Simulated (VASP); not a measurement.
# HfW2 (Fd-3m) in VASP: single point with PBEsol

Aim: the single point of HfW2 with PBEsol.

Everything below comes from runs of VASP 6.6.1. Logs are shortened: lines on timing, memory, paths and dates and some standing lists are left out, and cuts for length are marked.

## (1) The crystal as given

Symmetry: Fd-3m, No. 227, cubic system. The conventional cell has a = 7.591 Å, b = 7.591 Å, c = 7.591 Å, α = 90.00°, β = 90.00°, γ = 90.00°. Around Hf (site symmetry -43m) lie 12 W at 3.15 Å and 4 Hf at 3.29 Å. W (site symmetry -3m) has 6 W at 2.68 Å as nearest neighbours.

## (2) Single point, PBEsol

File INCAR:

```
SYSTEM = HfW2
  ALGO = Normal
  EDIFF = 1E-6
  ENCUT = 520
  GGA = PS
  ISIF = 2
  ISMEAR = -1
  LASPH = .True.
  LCHARG = .False.
  LREAL = .False.
  LWAVE = .False.
  NBANDS = 47
  NELM = 100
  PREC = Accurate
  SIGMA = 0.05
```

File KPOINTS:

```
k-points
0
Gamma
  6 6 6
  0 0 0
```

File POSCAR:

```
HfW2
1.0
    0.0000000000      3.7955000000      3.7955000000
    3.7955000000      0.0000000000      3.7955000000
    3.7955000000      3.7955000000      0.0000000000
Hf W
2 4
Direct
    0.0000000000      0.0000000000      0.0000000000
    0.2500000000      0.2500000000      0.2500000000
    0.6250000000      0.6250000000      0.6250000000
    0.1250000000      0.6250000000      0.6250000000
    0.6250000000      0.6250000000      0.1250000000
    0.6250000000      0.1250000000      0.6250000000
```

Potentials or basis: VASP PAW PBE potentials, release 64 (Hf_pv, W_sv).

On the command line:

```console
$ cat potpaw_PBE.64/Hf_pv/POTCAR potpaw_PBE.64/W_sv/POTCAR > POTCAR
$ mpirun -np 1 vasp_std > vasp.out
```

OUTCAR:

```text
SYSTEM = HfW2
   EDIFF = 1E-6
   ENCUT = 520
   GGA = PS
   ISIF = 2
   ISMEAR = -1
   LASPH = .True.
   LREAL = .False.
   NELM = 100
   PREC = Accurate

 ion  position               nearest neighbor table
   1  0.000  0.000  0.000-   3 3.15   5 3.15   6 3.15   3 3.15   4 3.15   5 3.15   3 3.15   4 3.15
                             6 3.15   4 3.15   5 3.15   6 3.15   2 3.29   2 3.29   2 3.29   2 3.29
   2  0.250  0.250  0.250-   4 3.15   5 3.15   6 3.15   3 3.15   4 3.15   6 3.15   3 3.15   4 3.15
                             5 3.15   3 3.15   5 3.15   6 3.15   1 3.29   1 3.29   1 3.29   1 3.29
   3  0.625  0.625  0.625-   4 2.68   5 2.68   6 2.68   5 2.68   6 2.68   4 2.68   1 3.15   2 3.15
                             1 3.15   2 3.15   1 3.15   2 3.15
   4  0.125  0.625  0.625-   3 2.68   5 2.68   6 2.68   3 2.68   5 2.68   6 2.68   2 3.15   1 3.15
                             1 3.15   2 3.15   2 3.15   1 3.15
   5  0.625  0.625  0.125-   3 2.68   3 2.68   4 2.68   6 2.68   6 2.68   4 2.68   1 3.15   2 3.15
                             1 3.15   2 3.15   1 3.15   2 3.15
   6  0.625  0.125  0.625-   3 2.68   5 2.68   3 2.68   4 2.68   5 2.68   4 2.68   2 3.15   1 3.15
                             2 3.15   2 3.15   1 3.15   1 3.15

  LATTYP: Found a face centered cubic cell.
 ALAT       =     7.5910000000

  Lattice vectors:

 A1 = (   0.0000000000,   3.7955000000,   3.7955000000)
 A2 = (   3.7955000000,   0.0000000000,   3.7955000000)
 A3 = (   3.7955000000,   3.7955000000,   0.0000000000)

Analysis of symmetry for initial positions (statically):
=====================================================================
 Subroutine PRICEL returns:
 Original cell was already a primitive cell.

 Routine SETGRP: Setting up the symmetry group for a
 face centered cubic supercell.

 Subroutine GETGRP returns: Found 48 space group operations
 (whereof 24 operations were pure point group operations)
 out of a pool of 48 trial point group operations.

The static configuration has the point symmetry T_d .
 The point group associated with its full space group is O_h .

Analysis of symmetry for dynamics (positions and initial velocities):
=====================================================================
 Subroutine PRICEL returns:
 Original cell was already a primitive cell.

 Routine SETGRP: Setting up the symmetry group for a
 face centered cubic supercell.

 Subroutine GETGRP returns: Found 48 space group operations
 (whereof 24 operations were pure point group operations)
 out of a pool of 48 trial point group operations.

The dynamic configuration has the point symmetry T_d .
 The point group associated with its full space group is O_h .

 Subroutine INISYM returns: Found 48 space group operations
 (whereof 24 operations are pure point group operations),
 and found     1 'primitive' translations

----------------------------------------------------------------------------------------

                                     Primitive cell

  volume of cell :     109.3546

  direct lattice vectors                    reciprocal lattice vectors
     0.000000000  3.795500000  3.795500000    -0.131734949  0.131734949  0.131734949
     3.795500000  0.000000000  3.795500000     0.131734949 -0.131734949  0.131734949
     3.795500000  3.795500000  0.000000000     0.131734949  0.131734949 -0.131734949

  length of vectors
     5.367647576  5.367647576  5.367647576     0.228171625  0.228171625  0.228171625

  position of ions in fractional coordinates (direct lattice)
     0.000000000  0.000000000  0.000000000
     0.250000000  0.250000000  0.250000000
     0.625000000  0.625000000  0.625000000
     0.125000000  0.625000000  0.625000000
     0.625000000  0.625000000  0.125000000
     0.625000000  0.125000000  0.625000000

  ion indices of the primitive-cell ions
   primitive index   ion index
                 1           1
                 2           2
                 3           3
                 4           4
                 5           5
                 6           6

----------------------------------------------------------------------------------------

 KPOINTS: k-points

Automatic generation of k-mesh.
 Grid dimensions read from file:
 generate k-points for:    6    6    6

 Generating k-lattice:

  Cartesian coordinates                     Fractional coordinates (reciprocal lattice)
    -0.021955825  0.021955825  0.021955825     0.166666667  0.000000000  0.000000000
     0.021955825 -0.021955825  0.021955825     0.000000000  0.166666667  0.000000000
     0.021955825  0.021955825 -0.021955825     0.000000000  0.000000000  0.166666667

  Length of vectors
     0.038028604  0.038028604  0.038028604

  Shift w.r.t. Gamma in fractional coordinates (k-lattice)
     0.000000000  0.000000000  0.000000000

 Subroutine IBZKPT returns following result:
 ===========================================

 Found     16 irreducible k-points:

 Following reciprocal coordinates:
            Coordinates               Weight
  0.000000  0.000000  0.000000      1.000000
  0.166667  0.000000  0.000000      8.000000
  0.333333  0.000000  0.000000      8.000000
  0.500000  0.000000  0.000000      4.000000
  0.166667  0.166667  0.000000      6.000000
  0.333333  0.166667  0.000000     24.000000
[... 8 lines left out ...]
 -0.333333  0.333333  0.166667     24.000000
 -0.333333  0.500000  0.166667     12.000000
   k-points           NKPTS =     16   k-points in BZ     NKDIM =     16   number of bands    NBANDS=     47
   number of dos      NEDOS =    301   number of ions     NIONS =      6
   total plane-waves  NPLWV =  64000
   dimension x,y,z NGX =    40 NGY =   40 NGZ =   40
   dimension x,y,z NGXF=    80 NGYF=   80 NGZF=   80
   ions per type =               2   4
   NGX,Y,Z   is equivalent  to a cutoff of  12.39, 12.39, 12.39 a.u.
   NGXF,Y,Z  is equivalent  to a cutoff of  24.78, 24.78, 24.78 a.u.
 SYSTEM =  HfW2
   PREC   = accura    normal or accurate (medium, high low for compatibility)
   ISTART =      0    job   : 0-new  1-cont  2-samecut
   ICHARG =      2    charge: 1-file 2-atom 10-const
   ISPIN  =      1    spin polarized calculation?
   LNONCOLLINEAR =      F non collinear calculations
   LSORBIT =      F    spin-orbit coupling
   LASPH  =      T    aspherical Exc in radial PAW
   ENCUT  =  520.0 eV  38.22 Ry    6.18 a.u.   9.98  9.98  9.98*2*pi/ulx,y,z
   NELM   =    100;   NELMIN=  2; NELMDL= -5     # of ELM steps
   EDIFF  = 0.1E-05   stopping-criterion for ELM
   LREAL  =      F    real-space projection
   EDIFFG = 0.1E-04   stopping-criterion for IOM
   NSW    =      0    number of steps for IOM
   IBRION =     -1    ionic relax: 0-MD 1-quasi-New 2-CG
   NFREE  =      0    steps in history (QN), initial steepest desc. (CG)
   ISIF   =      2    stress and relaxation
   ISYM   =      2    0-nonsym 1-usesym 2-fastsym
   POTIM  = 0.5000    time-step for ionic-motion
   TEBEG  =    0.0;   TEEND  =   0.0 temperature during run
   PSTRESS=    0.0 pullay stress
   NELECT =      76.0000    total number of electrons
   NUPDOWN=      -1.0000    fix difference up-down
   EMIN   =  10.00;   EMAX   =-10.00  energy-range for DOS
   EFERMI =   0.00;   METHOD = LEGACY
   ISMEAR =    -1;   SIGMA  =   0.05  broadening in eV -4-tet -1-fermi 0-gaus
   EFERMI_NEDOS =   21; number of points for ismear=-14 and -15
   IALGO  =     38    algorithm
   IMIX   =      4    mixing-type and parameters
     AMIX     =   0.40;   BMIX     =  1.00
     AMIX_MAG =   1.60;   BMIX_MAG =  1.00
  volume/ion in A,a.u.               =      18.23       122.99
  Fermi-wavevector in a.u.,A,eV,Ry     =   1.450108  2.740307 28.610513  2.102813
  Thomas-Fermi vector in A             =   2.567758
   LORBIT       =      0    0 simple, 1 ext, 2 COOP (PROOUT), +10 PAW based schemes
   GGA     = PS    functional components
   LHFCALC =     F    Hartree Fock is set to
   AEXX    =    0.0000 exact exchange contribution
   IVDW    =     0    specifies the selected vdW correction
   LEPSILON=     F    determine dielectric tensor
   LRPA    =     F    only Hartree local field effects (RPA)
 non-spin polarized calculation
  energy-cutoff  :      520.00
  volume of cell :      109.35
 maximum number of plane-waves:      2956
   NGX = 19   NGY = 19   NGZ = 19

 number of electron      75.9999997 magnetization

 Free energy of the ion-electron system (eV)
  ---------------------------------------------------
  ext. energy  EPLUGINS =         0.00000000
  ---------------------------------------------------
  free energy    TOTEN  =       -77.15756036 eV

  energy without entropy =      -77.12976029  energy(sigma->0) =      -77.14366032

 E-fermi :   7.9051     XC(G=0): -12.7294

 val. band max:        7.8874963033   @ k =   0.5000   0.3333   0.0000
 cond. band min:       7.9261403371   @ k =   0.3333   0.0000   0.0000
 fundamental gap:      0.0386440338
 Fermi energy:         7.9050673398

 k-point     1 :       0.0000    0.0000    0.0000
  band No.  band energies     occupation
      1     -65.6325      2.00000
      2     -65.4786      2.00000
      3     -65.4786      2.00000
      4     -65.4786      2.00000
      5     -30.9330      2.00000
      6     -30.1925      2.00000
[... 39 lines left out ...]
     46      10.3809      0.00000
     47      11.9146      0.00000

 k-point     2 :       0.1667    0.0000    0.0000
  band No.  band energies     occupation
      1     -65.6250      2.00000
      2     -65.4863      2.00000
      3     -65.4786      2.00000
      4     -65.4786      2.00000
      5     -30.8671      2.00000
      6     -30.1721      2.00000
[... 39 lines left out ...]
     46      10.4519      0.00000
     47      11.8853      0.00000

 k-point     3 :       0.3333    0.0000    0.0000
  band No.  band energies     occupation
      1     -65.6067      2.00000
      2     -65.5049      2.00000
      3     -65.4787      2.00000
      4     -65.4787      2.00000
      5     -30.7224      2.00000
      6     -30.1095      2.00000
[... 39 lines left out ...]
     46      10.5152      0.00000
     47      11.4108      0.00000

 k-point     4 :       0.5000    0.0000    0.0000
  band No.  band energies     occupation
      1     -65.5943      2.00000
      2     -65.5174      2.00000
      3     -65.4787      2.00000
      4     -65.4787      2.00000
      5     -30.6451      2.00000
      6     -30.0901      2.00000
[... 539 lines left out ...]
     46      11.2727      0.00000
     47      11.3073      0.00000

 k-point    15 :      -0.3333    0.3333    0.1667
  band No.  band energies     occupation
      1     -65.5752      2.00000
      2     -65.5367      2.00000
      3     -65.4787      2.00000
      4     -65.4787      2.00000
      5     -30.4676      2.00000
      6     -30.1636      2.00000
[... 39 lines left out ...]
     46      11.1689      0.00000
     47      11.3390      0.00000

 k-point    16 :      -0.3333    0.5000    0.1667
  band No.  band energies     occupation
      1     -65.5560      2.00000
      2     -65.5560      2.00000
      3     -65.4787      2.00000
      4     -65.4787      2.00000
      5     -30.3162      2.00000
      6     -30.3162      2.00000
[... 39 lines left out ...]
     46      11.1242      0.00000
     47      11.4755      0.00000

------------------------ aborting loop because EDIFF is reached ----------------------------------------

  FORCE on cell =-STRESS in cart. coord.  units (eV):
  Direction    XX          YY          ZZ          XY          YZ          ZX
  --------------------------------------------------------------------------------------
  -------------------------------------------------------------------------------------
  Total       -3.0505472     -3.0505472     -3.0505472      0.0000000      0.0000000      0.0000000
  in kB      -44.6942180    -44.6942180    -44.6942180      0.0000000      0.0000000      0.0000000
  external PRESSURE =     -44.6942180 kB  Pullay stress =       0.0000000 kB

 VOLUME and BASIS-vectors are now :
 -----------------------------------------------------------------------------
  energy-cutoff  :      520.00
  volume of cell :      109.35
      direct lattice vectors                 reciprocal lattice vectors
     0.000000000  3.795500000  3.795500000    -0.131734949  0.131734949  0.131734949
     3.795500000  0.000000000  3.795500000     0.131734949 -0.131734949  0.131734949
     3.795500000  3.795500000  0.000000000     0.131734949  0.131734949 -0.131734949

 POSITION                                       TOTAL-FORCE (eV/Angst)
 -----------------------------------------------------------------------------------
      0.00000      0.00000      0.00000        -0.000000     -0.000000     -0.000000
      1.89775      1.89775      1.89775         0.000000      0.000000      0.000000
      4.74437      4.74437      4.74437         0.000000     -0.000000      0.000000
      4.74437      2.84662      2.84662         0.000000     -0.000000      0.000000
      2.84662      2.84662      4.74437         0.000000     -0.000000      0.000000
      2.84662      4.74437      2.84662         0.000000     -0.000000      0.000000
 -----------------------------------------------------------------------------------
    total drift:                                0.000000      0.000000      0.000000

  FREE ENERGIE OF THE ION-ELECTRON SYSTEM (eV)
  ---------------------------------------------------
  free  energy   TOTEN  =       -77.1575603567 eV

  energy  without entropy=      -77.1297602878  energy(sigma->0) =      -77.14366032
```

Run time: 43 s. Hardware: 1 thread of Intel Xeon 6975P-C (Granite Rapids), shared host; peak memory 0.27 GiB.

What came out:

```
Free energy            : -77.1576 eV
Pressure               : -4.5 GPa
Band gap on the k mesh : none (metal or under the smearing width)
```

Caveat: the PAW data sets were made with another functional, which shifts forces and pressure a little.
